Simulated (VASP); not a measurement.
CsMg3:

```xyz
4
Lattice="3.7526 0.0000 0.0000 0.0000 4.9008 0.0000 0.0000 0.0000 8.4345" Properties=species:S:1:pos:R:3 pbc="T T T"
Cs    1.8763    0.0000    1.1605
Mg    1.8763    2.4504    6.3178
Mg    0.0000    2.4504    3.7886
Mg    0.0000    0.0000    5.6021
```

The cell comes from a database or a generator and needn't be the stable form of this composition.

- Program: VASP 6.6.1
- Task: relaxation of cell and atoms
- Functional: rev-vdW-DF2
- Potentials or basis: VASP PAW PBE potentials, release 64 (Cs_sv, Mg)
- Cutoff: 600 eV
- k mesh: 5 × 5 × 3
- Occupations: fermi-dirac, width 0.05 eV
- Spin: no spin polarisation

At the start: pressure -0.3 GPa; volume 38.78 Å³/atom.

Q: How do energy, volume and symmetry change on relaxing?

A: Over 13 steps the energy falls by 10.9 meV/atom and the volume is 36.80 Å³/atom (-5.1 %); space group Pmm2 (No. 25, to 0.05 Å).

The path:
```tsv
step	energy change (eV)	largest force (eV/Å)	pressure (GPa)	volume (Å³)
1	0.0000	0.0935	-0.35	155.12
2	-0.0167	0.0678	-0.25	153.23
3	-0.0313	0.0596	-0.03	149.67
4	-0.0314	0.0651	0.00	149.30
5	-0.0331	0.0552	0.00	149.12
6	-0.0371	0.0280	-0.02	148.58
7	-0.0404	0.0728	-0.03	147.42
8	-0.0405	0.0639	-0.03	147.61
9	-0.0417	0.0544	0.05	146.95
10	-0.0417	0.0541	0.05	146.94
11	-0.0427	0.0382	-0.01	147.49
12	-0.0429	0.0257	-0.05	147.91
13	-0.0435	0.0139	0.02	147.19
```

Final structure:
```xyz
4
Lattice="3.6228 0.0000 0.0000 0.0000 5.1108 0.0000 0.0000 0.0000 7.9498" Properties=species:S:1:pos:R:3 pbc="T T T"
Cs    1.8114    0.0000    1.0932
Mg    1.8114    2.5554    6.0031
Mg    0.0000    2.5554    3.5463
Mg    0.0000    0.0000    5.2571
```

Caveat: the PAW data sets were made with another functional, which shifts forces and pressure a little.

Run time: the rev-vdW-DF2 cell relaxation behind this (4 atoms in its input) took 14 min of wall time on one MPI rank of Intel Xeon 6975P-C (Granite Rapids). Launch command: `mpirun -np 1 vasp_std > vasp.out`. The host was shared, so the time is rough.
